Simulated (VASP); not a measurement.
# MoRu (P-6m2) in VASP: further runs

The runs below take MoRu through single point, with PBEsol.

All numbers are computed with VASP 6.6.1; they aren't measurements. Logs are shortened: lines on timing, memory, paths and dates and some standing lists are left out, and cuts for length are marked.

### Step 1. The structure

It takes space group P-6m2 (No. 187, hexagonal). The conventional cell has a = 2.721 Å, b = 2.721 Å, c = 4.373 Å, α = 90.00°, β = 90.00°, γ = 120.00°. Mo (site symmetry -6m2) has 6 Ru at 2.69 Å and 6 Mo at 2.72 Å as nearest neighbours. Around Ru (site symmetry -6m2) lie 6 Mo at 2.69 Å and 6 Ru at 2.72 Å.

The cell comes from a database or a generator and needn't be the stable form of this composition.

### Step 2. Single point, PBEsol

Input file INCAR:

```
SYSTEM = MoRu
PREC = Accurate
ENCUT = 520
EDIFF = 1E-6
ISMEAR = -1
SIGMA = 0.02
LREAL = .False.
LASPH = .True.
NELM = 80
ALGO = Normal
ISIF = 2
LWAVE = .False.
LCHARG = .True.
GGA = PS
LELF = .True.
LVHAR = .True.
NBANDS = 21
```

Input file KPOINTS:

```
regular mesh
0
Gamma
  12 12 7
  0 0 0
```

Input file POSCAR:

```
MoRu
1.0
    2.7207169562      0.0000000000      0.0000000000
   -1.3603584781      2.3562099970      0.0000000000
    0.0000000000      0.0000000000      4.3725853706
Mo Ru
1 1
Direct
    0.6666666667      0.3333333333      0.0000000000
    0.3333333333      0.6666666667      0.5000000000
```

Potentials or basis: VASP PAW PBE potentials, release 64 (Mo_sv, Ru_pv).

Launch:

```sh
> cat potpaw_PBE.64/Mo_sv/POTCAR potpaw_PBE.64/Ru_pv/POTCAR > POTCAR
> mpirun -np 1 vasp_std > vasp.out
```

OUTCAR:

```text
SYSTEM = MoRu
   PREC = Accurate
   ENCUT = 520
   EDIFF = 1E-6
   ISMEAR = -1
   LREAL = .False.
   LASPH = .True.
   NELM = 80
   ISIF = 2
   GGA = PS

 ion  position               nearest neighbor table
   1  0.667  0.333  0.000-   2 2.69   2 2.69   2 2.69   2 2.69   2 2.69   2 2.69
   2  0.333  0.667  0.500-   1 2.69   1 2.69   1 2.69   1 2.69   1 2.69   1 2.69

  LATTYP: Found a hexagonal cell.
 ALAT       =     2.7207169562
 C/A-ratio  =     1.6071445288

  Lattice vectors:

 A1 = (   2.7207169562,   0.0000000000,   0.0000000000)
 A2 = (  -1.3603584781,   2.3562099970,   0.0000000000)
 A3 = (   0.0000000000,   0.0000000000,   4.3725853706)

Analysis of symmetry for initial positions (statically):
=====================================================================
 Subroutine PRICEL returns:
 Original cell was already a primitive cell.

 Routine SETGRP: Setting up the symmetry group for a
 hexagonal supercell.

 Subroutine GETGRP returns: Found 12 space group operations
 (whereof 12 operations were pure point group operations)
 out of a pool of 24 trial point group operations.

The static configuration has the point symmetry D_3h.

Analysis of symmetry for dynamics (positions and initial velocities):
=====================================================================
 Subroutine PRICEL returns:
 Original cell was already a primitive cell.

 Routine SETGRP: Setting up the symmetry group for a
 hexagonal supercell.

 Subroutine GETGRP returns: Found 12 space group operations
 (whereof 12 operations were pure point group operations)
 out of a pool of 24 trial point group operations.

The dynamic configuration has the point symmetry D_3h.

 Subroutine INISYM returns: Found 12 space group operations
 (whereof 12 operations are pure point group operations),
 and found     1 'primitive' translations

----------------------------------------------------------------------------------------

                                     Primitive cell

  volume of cell :      28.0308

  direct lattice vectors                    reciprocal lattice vectors
     2.720716956  0.000000000  0.000000000     0.367550177  0.212205194  0.000000000
    -1.360358478  2.356209997  0.000000000     0.000000000  0.424410388  0.000000000
     0.000000000  0.000000000  4.372585371     0.000000000  0.000000000  0.228697650

  length of vectors
     2.720716956  2.720716953  4.372585371     0.424410388  0.424410388  0.228697650

  position of ions in fractional coordinates (direct lattice)
[... 77 lines left out ...]
   ENCUT  =  520.0 eV  38.22 Ry    6.18 a.u.   5.06  5.06  8.13*2*pi/ulx,y,z
   NELM   =     80;   NELMIN=  2; NELMDL= -5     # of ELM steps
   EDIFF  = 0.1E-05   stopping-criterion for ELM
   LREAL  =      F    real-space projection
   EDIFFG = 0.1E-04   stopping-criterion for IOM
   NSW    =      0    number of steps for IOM
   IBRION =     -1    ionic relax: 0-MD 1-quasi-New 2-CG
   NFREE  =      0    steps in history (QN), initial steepest desc. (CG)
   ISIF   =      2    stress and relaxation
   ISYM   =      2    0-nonsym 1-usesym 2-fastsym
   POTIM  = 0.5000    time-step for ionic-motion
   TEBEG  =    0.0;   TEEND  =   0.0 temperature during run
   PSTRESS=    0.0 pullay stress
   NELECT =      28.0000    total number of electrons
   NUPDOWN=      -1.0000    fix difference up-down
   EMIN   =  10.00;   EMAX   =-10.00  energy-range for DOS
   EFERMI =   0.00;   METHOD = LEGACY
   ISMEAR =    -1;   SIGMA  =   0.02  broadening in eV -4-tet -1-fermi 0-gaus
   EFERMI_NEDOS =   21; number of points for ismear=-14 and -15
   IALGO  =     38    algorithm
   IMIX   =      4    mixing-type and parameters
     AMIX     =   0.40;   BMIX     =  1.00
     AMIX_MAG =   1.60;   BMIX_MAG =  1.00
  volume/ion in A,a.u.               =      14.02        94.58
  Fermi-wavevector in a.u.,A,eV,Ry     =   1.636499  3.092534 36.438137  2.678127
  Thomas-Fermi vector in A             =   2.727795
   LORBIT       =      0    0 simple, 1 ext, 2 COOP (PROOUT), +10 PAW based schemes
   GGA     = PS    functional components
   LHFCALC =     F    Hartree Fock is set to
   AEXX    =    0.0000 exact exchange contribution
   IVDW    =     0    specifies the selected vdW correction
   LEPSILON=     F    determine dielectric tensor
   LRPA    =     F    only Hartree local field effects (RPA)
 non-spin polarized calculation
  energy-cutoff  :      520.00
  volume of cell :       28.03
 maximum number of plane-waves:       770
   NGX = 11   NGY = 11   NGZ = 17

 number of electron      28.0000002 magnetization

 Free energy of the ion-electron system (eV)
  ---------------------------------------------------
  ext. energy  EPLUGINS =         0.00000000
  ---------------------------------------------------
  free energy    TOTEN  =       -21.80552455 eV

  energy without entropy =      -21.80233089  energy(sigma->0) =      -21.80392772

 E-fermi :  12.9008     XC(G=0): -14.1114

 val. band max:       12.8944244866   @ k =   0.1667   0.0000   0.0000
 cond. band min:      12.9014927481   @ k =   0.2500   0.0833   0.4286
 fundamental gap:      0.0070682615
 Fermi energy:        12.9008314614

 k-point     1 :       0.0000    0.0000    0.0000
  band No.  band energies     occupation
      1     -47.7371      2.00000
      2     -29.6814      2.00000
      3     -29.2936      2.00000
      4     -29.2936      2.00000
      5     -21.8674      2.00000
      6     -21.0571      2.00000
[... 565 lines left out ...]
     20      23.7092      0.00000
     21      24.7765      0.00000

 [... further k-points ...]

------------------------ aborting loop because EDIFF is reached ----------------------------------------

  FORCE on cell =-STRESS in cart. coord.  units (eV):
  Direction    XX          YY          ZZ          XY          YZ          ZX
  --------------------------------------------------------------------------------------
  -------------------------------------------------------------------------------------
  Total        1.0710943      1.0710943      1.2796303      0.0000000      0.0000000     -0.0000000
  in kB       61.2213142     61.2213140     73.1407534      0.0000000      0.0000000     -0.0000000
  external PRESSURE =      65.1944605 kB  Pullay stress =       0.0000000 kB

 VOLUME and BASIS-vectors are now :
 -----------------------------------------------------------------------------
  energy-cutoff  :      520.00
  volume of cell :       28.03
      direct lattice vectors                 reciprocal lattice vectors
     2.720716956  0.000000000  0.000000000     0.367550177  0.212205194  0.000000000
    -1.360358478  2.356209997  0.000000000     0.000000000  0.424410388  0.000000000
     0.000000000  0.000000000  4.372585371     0.000000000  0.000000000  0.228697650

 POSITION                                       TOTAL-FORCE (eV/Angst)
 -----------------------------------------------------------------------------------
      1.36036      0.78540      0.00000        -0.000000     -0.000000      0.000000
     -0.00000      1.57081      2.18629         0.000000      0.000000      0.000000
 -----------------------------------------------------------------------------------
    total drift:                               -0.000000      0.000000     -0.000000

  FREE ENERGIE OF THE ION-ELECTRON SYSTEM (eV)
  ---------------------------------------------------
  free  energy   TOTEN  =       -21.8055245451 eV

  energy  without entropy=      -21.8023308854  energy(sigma->0) =      -21.80392772
```

Wall time 66 s (1 thread of AMD EPYC 7R13, shared host); peak memory 0.14 GiB.

What came out:

```
Free energy            : -21.8055 eV
Pressure               : 6.5 GPa
Band gap on the k mesh : none (metal or under the smearing width)
```

Caveat: the PAW data sets were made with another functional, which shifts forces and pressure a little.

### Step 3. Single point, PBEsol

This run uses another cell than the first one, of 14.31 Å³/atom, 1.021 times its volume.

Input file INCAR:

```
PREC     = Accurate       # precision mode
ENCUT    = 520            # plane-wave cutoff, eV
EDIFF    = 1E-6           # SCF threshold, eV
ISMEAR   = -1             # smearing method
SIGMA    = 0.02           # smearing width, eV
LREAL    = False          # projectors in reciprocal space
LASPH    = True           # aspherical terms in the spheres
NELM     = 80             # most SCF steps
ALGO     = Normal         # electronic algorithm
ISIF     = 2              # what is computed and relaxed
LWAVE    = False          # write WAVECAR
LCHARG   = True           # write CHGCAR
GGA      = PS             # functional
LELF     = True           # ELF
LVHAR    = True         
NBANDS   = 21             # bands
```

Input file KPOINTS:

```
regular mesh
0
Gamma
  12 12 7
```

Input file POSCAR:

```
MoRu
1.0
    2.7398775661      0.0000000000      0.0000000000
   -1.3699387830      2.3728035719      0.0000000000
    0.0000000000      0.0000000000      4.4033792399
Mo Ru
1 1
Direct
    0.6666666667      0.3333333333      0.0000000000
    0.3333333333      0.6666666667      0.5000000000
```

Potentials or basis: VASP PAW PBE potentials, release 64 (Mo_sv, Ru_pv).

Launch:

```sh
> cat potpaw_PBE.64/Mo_sv/POTCAR potpaw_PBE.64/Ru_pv/POTCAR > POTCAR
> mpirun -np 1 vasp_std > vasp.out
```

Run time: 67 s. Hardware: 1 thread of AMD EPYC 7R13, shared host; peak memory 0.14 GiB.

The run converged. Its results:

```
Free energy            : -21.8175 eV
Pressure               : -0.2 GPa
Band gap on the k mesh : none (metal or under the smearing width)
```

Stress tensor (GPa, compression positive):
```
-0.50  0.00  0.00
 0.00 -0.50  0.00
 0.00  0.00  0.52
```

Levels at points of the mesh, in eV from the Fermi level:
| k point | band 10 | band 11 | band 12 | band 13 | band 14 | band 15 | band 16 | band 17 | band 18 | band 19 |
| --- | --- | --- | --- | --- | --- | --- | --- | --- | --- | --- |
| (0.00, 0.00, 0.00) | -1.97 | -1.97 | -1.51 | -0.42 | -0.42 | -0.38 | -0.38 | 1.66 | 3.02 | 3.02 |
| (0.50, 0.00, 0.00) | -4.62 | -2.01 | -1.14 | -1.03 | -0.45 | 1.83 | 3.58 | 4.72 | 5.15 | 7.48 |

Caveat: the PAW data sets were made with another functional, which shifts forces and pressure a little.

### Step 4. Single point, PBEsol

This run uses another cell than the first one, of 14.61 Å³/atom, 1.043 times its volume.

Input file INCAR:

```
SYSTEM = MoRu
PREC = Accurate ; ENCUT = 520
EDIFF = 1E-7 ; ISMEAR = -1
SIGMA = 0.02 ; LREAL = .False.
LASPH = .True. ; NELM = 80
ALGO = Normal ; ISIF = 2
LWAVE = .False. ; LCHARG = .False.
GGA = PS ; NBANDS = 21
```

Input file KPOINTS:

```
Automatic mesh
0
Gamma
  12 12 7
  0 0 0
```

Input file POSCAR:

```
MoRu
1.0
    2.7587738706      0.0000000000      0.0000000000
   -1.3793869353      2.3891682516      0.0000000000
    0.0000000000      0.0000000000      4.4337483322
Mo Ru
1 1
Direct
    0.6666666667      0.3333333333      0.0000000000
    0.3333333333      0.6666666667      0.5000000000
```

Launch:

```sh
> cat potpaw_PBE.64/Mo_sv/POTCAR potpaw_PBE.64/Ru_pv/POTCAR > POTCAR
> mpirun -np 1 vasp_std > vasp.out
```

Wall time 93 s (1 thread of AMD EPYC 7R13, shared host); peak memory 0.16 GiB.

The run converged. Its results:

```yaml
Free_energy: -21.8061 eV
Pressure: -6.1 GPa
Band_gap_on_the_k_mesh: none (metal or under the smearing width)
```

Stress tensor (GPa, compression positive):
```
-6.41  0.00  0.00
 0.00 -6.41  0.00
 0.00  0.00 -5.56
```

Levels at points of the mesh, in eV from the Fermi level:
```
           k point  band 10  band 11  band 12  band 13  band 14  band 15  band 16  band 17  band 18  band 19
(0.00, 0.00, 0.00)    -1.91    -1.91    -1.46    -0.41    -0.41    -0.36    -0.36     1.61     2.95     2.95
(0.50, 0.00, 0.00)    -4.52    -1.95    -1.11    -1.03    -0.44     1.77     3.47     4.59     5.00     7.30
```

Caveat: the PAW data sets were made with another functional, which shifts forces and pressure a little.

### Step 5. Summary

| cell | gap on the mesh (eV) | pressure (GPa) |
| --- | --- | --- |
| P-6m2, 14.02 Å³/atom | none | 6.5 |
| P-6m2, 14.31 Å³/atom | none | -0.2 |
| P-6m2, 14.61 Å³/atom | none | -6.1 |

Alike in all rows: task single point; level PBEsol; potentials or basis VASP PAW PBE potentials, release 64 (Mo_sv, Ru_pv); no spin polarisation; k mesh 12 × 12 × 7; cutoff (eV) 520; smearing fermi-dirac 0.02 eV.

Every run on the cell as given and a fine mesh finds a metal.

Caveats: the PAW data sets were made with another functional, which shifts forces and pressure a little.

Total energies depend on the potentials used, so only differences within one code and one set of settings carry meaning.
